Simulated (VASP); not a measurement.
# BaCoO3 (P6_3/mmc) in VASP: further runs, part 2 of 2

VASP 6.6.1.

## Step 4: Single point, PBEsol, collinear spin, ferromagnetic start

INCAR

```
SYSTEM = BaCoO3
PREC = Accurate ; ENCUT = 520
EDIFF = 1E-7 ; ISMEAR = -1
SIGMA = 0.05 ; LREAL = .False.
LASPH = .True. ; NELM = 150
ALGO = Normal ; ISIF = 2
LWAVE = .False. ; LCHARG = .False.
ISPIN = 2 ; MAGMOM = 0 0 4 4 0 0 0 0 0 0
LORBIT = 11 ; NUPDOWN = 8.0
LMAXMIX = 4 ; GGA = PS
NBANDS = 52
```

KPOINTS

```
regular mesh
0
Gamma
  5 5 5
  0 0 0
```

POSCAR

```
BaCoO3
1.0
    5.5900000000      0.0000000000      0.0000000000
   -2.7950000000      4.8410820072      0.0000000000
    0.0000000000      0.0000000000      4.8200000000
Ba Co O
2 2 6
Direct
    0.6666666667      0.3333333333      0.7500000000
    0.3333333333      0.6666666667      0.2500000000
    0.0000000000      0.0000000000      0.5000000000
    0.0000000000      0.0000000000      0.0000000000
    0.6666599999      0.8333300000      0.7500000000
    0.8333300000      0.1666700000      0.2500000000
    0.1666700000      0.3333400001      0.7500000000
    0.3333400001      0.1666700000      0.2500000000
    0.1666700000      0.8333300000      0.7500000000
    0.8333300000      0.6666599999      0.2500000000
```

Potentials or basis: VASP PAW PBE potentials, release 64 (Ba_sv, Co, O).

Started as:

```sh
$ cat potpaw_PBE.64/Ba_sv/POTCAR potpaw_PBE.64/Co/POTCAR potpaw_PBE.64/O/POTCAR > POTCAR
$ mpirun -np 1 vasp_std > vasp.out
```

OUTCAR:

```text
SYSTEM = BaCoO3
   PREC = Accurate
   ENCUT = 520
   EDIFF = 1E-7
   ISMEAR = -1
   LREAL = .False.
   LASPH = .True.
   NELM = 150
   ISIF = 2
   ISPIN = 2
   LORBIT = 11
   NUPDOWN = 8.0
   GGA = PS

 ion  position               nearest neighbor table
   1  0.667  0.333  0.750-   7 2.79   5 2.79   9 2.80   9 2.80   7 2.80   5 2.80   6 2.90   6 2.90
                             8 2.90   8 2.90  10 2.90  10 2.90   3 3.45   4 3.45   3 3.45   4 3.45
   2  0.333  0.667  0.250-  10 2.79   8 2.79   6 2.80   6 2.80  10 2.80   8 2.80   9 2.90   9 2.90
                             5 2.90   5 2.90   7 2.90   7 2.90   3 3.45   4 3.45   3 3.45   4 3.45
   3  0.000  0.000  0.500-   6 2.01   9 2.01   8 2.01   5 2.01   7 2.01  10 2.01   4 2.41   4 2.41
                             1 3.45   2 3.45   1 3.45   2 3.45   1 3.45   2 3.45
   4  0.000  0.000  0.000-   6 2.01   9 2.01   8 2.01   5 2.01   7 2.01  10 2.01   3 2.41   3 2.41
[... 1819 lines left out ...]
 -----------------------------------------------------------------------------------
    total drift:                               -0.000000      0.000000      0.000000

  FREE ENERGIE OF THE ION-ELECTRON SYSTEM (eV)
  ---------------------------------------------------
  free  energy   TOTEN  =       -66.2303163903 eV

  energy  without entropy=      -66.1479388901  energy(sigma->0) =      -66.18912764

 total charge

# of ion       s       p       d       tot
------------------------------------------
    1        1.998   5.620   0.290   7.908
    2        1.998   5.620   0.290   7.908
    3        0.410   0.591   7.019   8.020
    4        0.410   0.591   7.019   8.020
    5        1.576   3.314   0.000   4.890
    6        1.576   3.314   0.000   4.890
    7        1.576   3.314   0.000   4.890
    8        1.576   3.314   0.000   4.890
    9        1.576   3.314   0.000   4.890
   10        1.576   3.314   0.000   4.890
--------------------------------------------------
tot         14.272  32.308  14.617  61.197

 magnetization (x)

# of ion       s       p       d       tot
------------------------------------------
    1        0.002   0.018   0.009   0.029
    2        0.002   0.018   0.009   0.029
    3       -0.003  -0.002   2.522   2.517
    4       -0.003  -0.002   2.522   2.517
    5        0.010   0.384   0.000   0.394
    6        0.010   0.384   0.000   0.394
    7        0.010   0.384   0.000   0.394
    8        0.010   0.384   0.000   0.394
    9        0.010   0.384   0.000   0.394
   10        0.010   0.384   0.000   0.394
--------------------------------------------------
tot          0.055   2.337   5.061   7.454
```

OSZICAR:

```text
N       E                     dE             d eps       ncg     rms          rms(c)
DAV:   1     0.790546773105E+03    0.79055E+03   -0.33956E+04  3120   0.148E+03
[... 12 lines left out ...]
DAV:  14    -0.662304449717E+02    0.48984E-03   -0.17826E-03  4192   0.271E-01    0.203E-01
DAV:  15    -0.662303703561E+02    0.74616E-04   -0.87966E-04  3760   0.135E-01    0.132E-01
DAV:  16    -0.662303246966E+02    0.45659E-04   -0.10029E-04  4656   0.175E-01    0.547E-02
DAV:  17    -0.662303158293E+02    0.88672E-05   -0.31177E-05  4520   0.414E-02    0.176E-02
DAV:  18    -0.662303165254E+02   -0.69602E-06   -0.81012E-06  4540   0.222E-02    0.948E-03
DAV:  19    -0.662303164684E+02    0.56906E-07   -0.13868E-06  4564   0.133E-02    0.139E-03
DAV:  20    -0.662303163903E+02    0.78176E-07   -0.17270E-07  2580   0.568E-03
   1 F= -.66230316E+02 E0= -.66189128E+02  d E =-.823775E-01  mag=     8.0000
```

stdout:

```text
POSCAR found type information on POSCAR BaCoO
 POSCAR found :  3 types and      10 ions
 scaLAPACK will be used
 -----------------------------------------------------------------------------
|                                                                             |
|                                                                             |
|     You enforced a specific xc type in the INCAR file but a different       |
|     I HOPE YOU KNOW WHAT YOU ARE DOING!                                     |
|                                                                             |
 -----------------------------------------------------------------------------

 LDA part: xc-table for (Slater+PW92), standard interpolation
 POSCAR, INCAR and KPOINTS ok, starting setup
 FFT: planning ... GRIDC
 FFT: planning ... GRID_SOFT
 FFT: planning ... GRID
 WAVECAR not read
 entering main loop
```

Wall time 5.1 min (1 thread of Intel Xeon Platinum 8375C at 2.90GHz (Ice Lake), shared host); peak memory 0.38 GiB.

Results:

* Free energy: -66.2303 eV
* Pressure: -3.8 GPa
* Largest force: 1.538 eV/Å
* Net moment: 8.00 μB per cell
* Site moments: Ba +0.03; Co +2.52; O +0.39 μB
* Valence electrons inside the program's atomic spheres: Ba 7.91; Co 8.02; O 4.89

Forces in eV/Å, atoms in the order of the input:
```
Ba   0.000  0.000  0.000
Ba   0.000  0.000  0.000
Co   0.000  0.000  0.000
Co   0.000  0.000  0.000
O    1.332  0.769  0.000
O    1.332 -0.769  0.000
O    0.000 -1.538  0.000
O   -1.332 -0.769  0.000
O   -1.332  0.769  0.000
O    0.000  1.538  0.000
```

Caveat: the cell stands under tension; the PAW data sets were made with another functional, which shifts forces and pressure a little; the total moment is fixed, so each spin has its own Fermi level.

## Step 5: Summary

| fixed moment (μB) | pressure (GPa) | moment (μB) | largest force (eV/Å) |
| --- | --- | --- | --- |
| 5.0 | -8.7 | 5.00 | 2.29 |
| 6.0 | -7.1 | 6.00 | 2.04 |
| 8.0 | -3.8 | 8.00 | 1.54 |

Alike in all rows: task single point; level PBEsol; potentials or basis VASP PAW PBE potentials, release 64 (Ba_sv, Co, O); spin collinear, ferromagnetic start; cell as given; k mesh 5 × 5 × 5; cutoff (eV) 520; smearing fermi-dirac 0.05 eV.

Caveats: the cell stands under tension; the PAW data sets were made with another functional, which shifts forces and pressure a little; the total moment is fixed, so each spin has its own Fermi level.

Absolute energies hang on the potentials; compare differences alone.
